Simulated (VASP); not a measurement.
# CaGdS2 (P4/mmm) in VASP: single point with PBEsol

Aim: the single point of CaGdS2 with PBEsol.

Program: VASP 6.6.1. These are calculated values, not measurements. Logs are shortened: lines on timing, memory, paths and dates and some standing lists are left out, and cuts for length are marked.

## (1) The cell of the first run

The structure is tetragonal, space group P4/mmm (No. 123). Conventional cell: a = 3.930 Å, b = 3.930 Å, c = 5.566 Å, α = 90.00°, β = 90.00°, γ = 90.00°. Ca (site symmetry 4/mmm) has 6 S at 2.78 Å within 3.7 Å. Gd (site symmetry 4/mmm) has 6 S at 2.78 Å within 3.7 Å. S (site symmetry 4/mmm) has 4 Gd at 2.78 Å and 2 Ca at 2.78 Å within 3.7 Å. S (site symmetry 4/mmm) has 4 Ca at 2.78 Å and 2 Gd at 2.78 Å within 3.7 Å.

## (2) Single point, PBEsol, collinear spin, ferromagnetic start

The input, INCAR:

```
SYSTEM = CaGdS2
ALGO = Normal
EDIFF = 1E-7
ENCUT = 520
GGA = PS
ISIF = 2
ISMEAR = 0
ISPIN = 2
LASPH = .TRUE.
LCHARG = .FALSE.
LMAXMIX = 6
LORBIT = 11
LREAL = .FALSE.
LWAVE = .FALSE.
MAGMOM = 0 7.4 0 0
NBANDS = 32
NELM = 150
PREC = Accurate
SIGMA = 0.05
```

The input, KPOINTS:

```
k-points
0
G
  8 8 6
  0 0 0
```

The input, POSCAR:

```
CaGdS2
1.0
    3.9302981353      0.0000000000      0.0000000000
    0.0000000000      3.9302981353      0.0000000000
    0.0000000000      0.0000000000      5.5664264715
Ca Gd S
1 1 2
Direct
    0.0000000000      0.0000000000      0.0000000000
    0.5000000000      0.5000000000      0.5000000000
    0.0000000000      0.0000000000      0.5000000000
    0.5000000000      0.5000000000      0.0000000000
```

Potentials or basis: VASP PAW PBE potentials, release 64 (Ca_sv, Gd, S).

On the command line:

```console
cat potpaw_PBE.64/Ca_sv/POTCAR potpaw_PBE.64/Gd/POTCAR potpaw_PBE.64/S/POTCAR > POTCAR
mpirun -np 1 vasp_std > vasp.out
```

OUTCAR:

```text
SYSTEM = CaGdS2
   EDIFF = 1E-7
   ENCUT = 520
   GGA = PS
   ISIF = 2
   ISMEAR = 0
   ISPIN = 2
   LASPH = .TRUE.
   LORBIT = 11
   LREAL = .FALSE.
   NELM = 150
   PREC = Accurate

 ion  position               nearest neighbor table
   1  0.000  0.000  0.000-   4 2.78   4 2.78   4 2.78   4 2.78   3 2.78   3 2.78
   2  0.500  0.500  0.500-   3 2.78   3 2.78   3 2.78   3 2.78   4 2.78   4 2.78
   3  0.000  0.000  0.500-   2 2.78   2 2.78   2 2.78   2 2.78   1 2.78   1 2.78
   4  0.500  0.500  0.000-   1 2.78   1 2.78   1 2.78   1 2.78   2 2.78   2 2.78

  LATTYP: Found a simple tetragonal cell.
 ALAT       =     3.9302981353
 C/A-ratio  =     1.4162860628

  Lattice vectors:

 A1 = (   3.9302981353,   0.0000000000,   0.0000000000)
 A2 = (   0.0000000000,   3.9302981353,   0.0000000000)
 A3 = (   0.0000000000,   0.0000000000,   5.5664264715)

Analysis of symmetry for initial positions (statically):
=====================================================================
 Subroutine PRICEL returns:
 Original cell was already a primitive cell.

 Routine SETGRP: Setting up the symmetry group for a
 simple tetragonal supercell.

 Subroutine GETGRP returns: Found 16 space group operations
 (whereof 16 operations were pure point group operations)
 out of a pool of 16 trial point group operations.

The static configuration has the point symmetry D_4h.

Analysis of symmetry for dynamics (positions and initial velocities):
=====================================================================
 Subroutine PRICEL returns:
 Original cell was already a primitive cell.

 Routine SETGRP: Setting up the symmetry group for a
 simple tetragonal supercell.

 Subroutine GETGRP returns: Found 16 space group operations
 (whereof 16 operations were pure point group operations)
 out of a pool of 16 trial point group operations.

The dynamic configuration has the point symmetry D_4h.

Analysis of structural, dynamic, and magnetic symmetry:
=====================================================================
 Subroutine PRICEL returns:
 Original cell was already a primitive cell.

 Routine SETGRP: Setting up the symmetry group for a
 simple tetragonal supercell.

 Subroutine GETGRP returns: Found 16 space group operations
 (whereof 16 operations were pure point group operations)
 out of a pool of 16 trial point group operations.

The overall configuration has the point symmetry D_4h.

 Subroutine INISYM returns: Found 16 space group operations
 (whereof 16 operations are pure point group operations),
 and found     1 'primitive' translations

----------------------------------------------------------------------------------------

                                     Primitive cell

  volume of cell :      85.9859

  direct lattice vectors                    reciprocal lattice vectors
     3.930298135  0.000000000  0.000000000     0.254433625  0.000000000  0.000000000
     0.000000000  3.930298135  0.000000000     0.000000000  0.254433625  0.000000000
     0.000000000  0.000000000  5.566426471     0.000000000  0.000000000  0.179648470

  length of vectors
     3.930298135  3.930298135  5.566426471     0.254433625  0.254433625  0.179648470

  position of ions in fractional coordinates (direct lattice)
     0.000000000  0.000000000  0.000000000
     0.500000000  0.500000000  0.500000000
     0.000000000  0.000000000  0.500000000
     0.500000000  0.500000000  0.000000000

  ion indices of the primitive-cell ions
   primitive index   ion index
                 1           1
                 2           2
                 3           3
                 4           4

----------------------------------------------------------------------------------------

 KPOINTS: k-points

Automatic generation of k-mesh.
 Grid dimensions read from file:
 generate k-points for:    8    8    6

 Generating k-lattice:

  Cartesian coordinates                     Fractional coordinates (reciprocal lattice)
     0.031804203  0.000000000  0.000000000     0.125000000  0.000000000  0.000000000
     0.000000000  0.031804203  0.000000000     0.000000000  0.125000000  0.000000000
     0.000000000  0.000000000  0.029941412     0.000000000  0.000000000  0.166666667

  Length of vectors
     0.031804203  0.031804203  0.029941412

  Shift w.r.t. Gamma in fractional coordinates (k-lattice)
     0.000000000  0.000000000  0.000000000

 Subroutine IBZKPT returns following result:
 ===========================================

 Found     60 irreducible k-points:

 Following reciprocal coordinates:
            Coordinates               Weight
  0.000000  0.000000  0.000000      1.000000
  0.125000  0.000000  0.000000      4.000000
  0.250000  0.000000  0.000000      4.000000
  0.375000  0.000000  0.000000      4.000000
  0.500000  0.000000  0.000000      2.000000
  0.125000  0.125000  0.000000      4.000000
[... 16 lines left out ...]
  0.375000  0.125000  0.166667     16.000000
  0.500000  0.125000  0.166667      8.000000
 [... further k-points ...]
   k-points           NKPTS =     60   k-points in BZ     NKDIM =     60   number of bands    NBANDS=     32
   number of dos      NEDOS =    301   number of ions     NIONS =      4
   total plane-waves  NPLWV =  37800
   dimension x,y,z NGX =    30 NGY =   30 NGZ =   42
   dimension x,y,z NGXF=    60 NGYF=   60 NGZF=   84
   ions per type =               1   1   2
   NGX,Y,Z   is equivalent  to a cutoff of  12.69, 12.69, 12.54 a.u.
   NGXF,Y,Z  is equivalent  to a cutoff of  25.38, 25.38, 25.09 a.u.
 SYSTEM =  CaGdS2
   PREC   = accura    normal or accurate (medium, high low for compatibility)
   ISTART =      0    job   : 0-new  1-cont  2-samecut
   ICHARG =      2    charge: 1-file 2-atom 10-const
   ISPIN  =      2    spin polarized calculation?
   LNONCOLLINEAR =      F non collinear calculations
   LSORBIT =      F    spin-orbit coupling
   LASPH  =      T    aspherical Exc in radial PAW
   ENCUT  =  520.0 eV  38.22 Ry    6.18 a.u.   7.31  7.31 10.35*2*pi/ulx,y,z
   NELM   =    150;   NELMIN=  2; NELMDL= -5     # of ELM steps
   EDIFF  = 0.1E-06   stopping-criterion for ELM
   LREAL  =      F    real-space projection
   EDIFFG = 0.1E-05   stopping-criterion for IOM
   NSW    =      0    number of steps for IOM
   IBRION =     -1    ionic relax: 0-MD 1-quasi-New 2-CG
   NFREE  =      0    steps in history (QN), initial steepest desc. (CG)
   ISIF   =      2    stress and relaxation
   ISYM   =      2    0-nonsym 1-usesym 2-fastsym
   POTIM  = 0.5000    time-step for ionic-motion
   TEBEG  =    0.0;   TEEND  =   0.0 temperature during run
   PSTRESS=    0.0 pullay stress
   NELECT =      40.0000    total number of electrons
   NUPDOWN=      -1.0000    fix difference up-down
   EMIN   =  10.00;   EMAX   =-10.00  energy-range for DOS
   EFERMI =   0.00;   METHOD = LEGACY
   ISMEAR =     0;   SIGMA  =   0.05  broadening in eV -4-tet -1-fermi 0-gaus
   EFERMI_NEDOS =   21; number of points for ismear=-14 and -15
   IALGO  =     38    algorithm
   IMIX   =      4    mixing-type and parameters
     AMIX     =   0.40;   BMIX     =  1.00
     AMIX_MAG =   1.60;   BMIX_MAG =  1.00
  volume/ion in A,a.u.               =      21.50       145.07
  Fermi-wavevector in a.u.,A,eV,Ry     =   1.268486  2.397091 21.892545  1.609057
  Thomas-Fermi vector in A             =   2.401578
   LORBIT       =     11    0 simple, 1 ext, 2 COOP (PROOUT), +10 PAW based schemes
   GGA     = PS    functional components
   LHFCALC =     F    Hartree Fock is set to
   AEXX    =    0.0000 exact exchange contribution
   IVDW    =     0    specifies the selected vdW correction
   LEPSILON=     F    determine dielectric tensor
   LRPA    =     F    only Hartree local field effects (RPA)
 spin polarized calculation
 Gauss-broadening in eV      SIGMA  =   0.05
  energy-cutoff  :      520.00
  volume of cell :       85.99
 maximum number of plane-waves:      2348
 NGX is ok and might be reduce to    30
   NGX = 15   NGY = 15   NGZ = 21

 number of electron      40.0000010 magnetization       6.8381215

 Free energy of the ion-electron system (eV)
  ---------------------------------------------------
  ext. energy  EPLUGINS =         0.00000000
  ---------------------------------------------------
  free energy    TOTEN  =       -31.60909257 eV

  energy without entropy =      -31.60557264  energy(sigma->0) =      -31.60733261

 E-fermi :   5.8760     XC(G=0): -10.4006

 val. band max:        5.8746022331   @ k =   0.2500   0.1250   0.0000
 cond. band min:       5.8829843735   @ k =   0.2500   0.1250   0.1667
 fundamental gap:      0.0083821405
 Fermi energy:         5.8759973890

 spin component 1

 k-point     1 :       0.0000    0.0000    0.0000
  band No.  band energies     occupation
      1     -39.5609      1.00000
      2     -35.1621      1.00000
      3     -17.1579      1.00000
      4     -16.9896      1.00000
      5     -16.9896      1.00000
      6     -16.3299      1.00000
[... 24 lines left out ...]
     31       8.8966      0.00000
     32       9.3938      0.00000
[... 774 lines left out ...]
      2     -35.1552      1.00000
      3     -17.2532      1.00000
      4     -17.1306      1.00000
      5     -16.9860      1.00000
      6     -16.4199      1.00000
[... 24 lines left out ...]
     31       9.8952      0.00000
     32      10.3567      0.00000

 [... further k-points ...]

 spin component 2

 k-point     1 :       0.0000    0.0000    0.0000
  band No.  band energies     occupation
      1     -36.5246      1.00000
      2     -35.1658      1.00000
      3     -16.3683      1.00000
      4     -16.3008      1.00000
      5     -16.3008      1.00000
      6     -14.9976      1.00000
[... 24 lines left out ...]
     31       9.0345      0.00000
     32       9.6264      0.00000
[... 774 lines left out ...]
      2     -35.1591      1.00000
      3     -16.4383      1.00000
      4     -16.3532      1.00000
      5     -16.2984      1.00000
      6     -15.2257      1.00000
[... 24 lines left out ...]
     31      10.1704      0.00000
     32      10.5345      0.00000

 [... further k-points ...]
[... 5 lines left out ...]
  --------------------------------------------------------------------------------------
  -------------------------------------------------------------------------------------
  Total        0.0783714      0.0783714      0.0702849      0.0000000      0.0000000     -0.0000000
  in kB        1.4602948      1.4602948      1.3096188      0.0000000      0.0000000     -0.0000000
  external PRESSURE =       1.4100694 kB  Pullay stress =       0.0000000 kB

 VOLUME and BASIS-vectors are now :
 -----------------------------------------------------------------------------
  energy-cutoff  :      520.00
  volume of cell :       85.99
      direct lattice vectors                 reciprocal lattice vectors
     3.930298135  0.000000000  0.000000000     0.254433625  0.000000000  0.000000000
     0.000000000  3.930298135  0.000000000     0.000000000  0.254433625  0.000000000
     0.000000000  0.000000000  5.566426471     0.000000000  0.000000000  0.179648470

 POSITION                                       TOTAL-FORCE (eV/Angst)
 -----------------------------------------------------------------------------------
      0.00000      0.00000      0.00000         0.000000      0.000000      0.000000
      1.96515      1.96515      2.78321         0.000000      0.000000      0.000000
      0.00000      0.00000      2.78321         0.000000      0.000000      0.000000
      1.96515      1.96515      0.00000         0.000000      0.000000      0.000000
 -----------------------------------------------------------------------------------
    total drift:                                0.000000      0.000000      0.000000

  FREE ENERGIE OF THE ION-ELECTRON SYSTEM (eV)
  ---------------------------------------------------
  free  energy   TOTEN  =       -31.6090925679 eV

  energy  without entropy=      -31.6055726430  energy(sigma->0) =      -31.60733261

 total charge

# of ion       s       p       d       f       tot
--------------------------------------------------
    1        2.033   5.857   0.317   0.000   8.206
    2        2.017   5.601   0.527   7.089  15.234
    3        1.310   2.446   0.000   0.000   3.756
    4        1.310   2.457   0.000   0.000   3.767
--------------------------------------------------
tot          6.670  16.360   0.844   7.089  30.964

 magnetization (x)

# of ion       s       p       d       f       tot
--------------------------------------------------
    1       -0.000  -0.000  -0.004   0.000  -0.004
    2       -0.006  -0.071   0.048   6.701   6.673
    3       -0.003  -0.015   0.000   0.000  -0.018
    4       -0.001  -0.007   0.000   0.000  -0.009
--------------------------------------------------
tot         -0.010  -0.094   0.045   6.701   6.642
```

Wall time 9.7 min (1 thread of Intel Xeon Platinum 8259CL at 2.50GHz (Skylake/Cascade Lake), shared host); peak memory 0.43 GiB.

Results:

```yaml
Free_energy: -31.6091 eV
Pressure: 0.1 GPa
Net_moment: 6.84 μB per cell
Site_moments: Ca -0.00; Gd +6.67; S -0.02, -0.01 μB
Valence_electrons_inside_the_program's_atomic_spheres: Ca 8.21; Gd 15.23; S 3.76, 3.77
```

Caveat: the PAW data sets were made with another functional, which shifts forces and pressure a little; spin-orbit coupling is left out, which moves the levels of the heavy elements; a cell with one magnetic atom can't hold antiferromagnetic order, which such compounds often take; without U or exact exchange the f levels are misplaced, which can shift volumes.
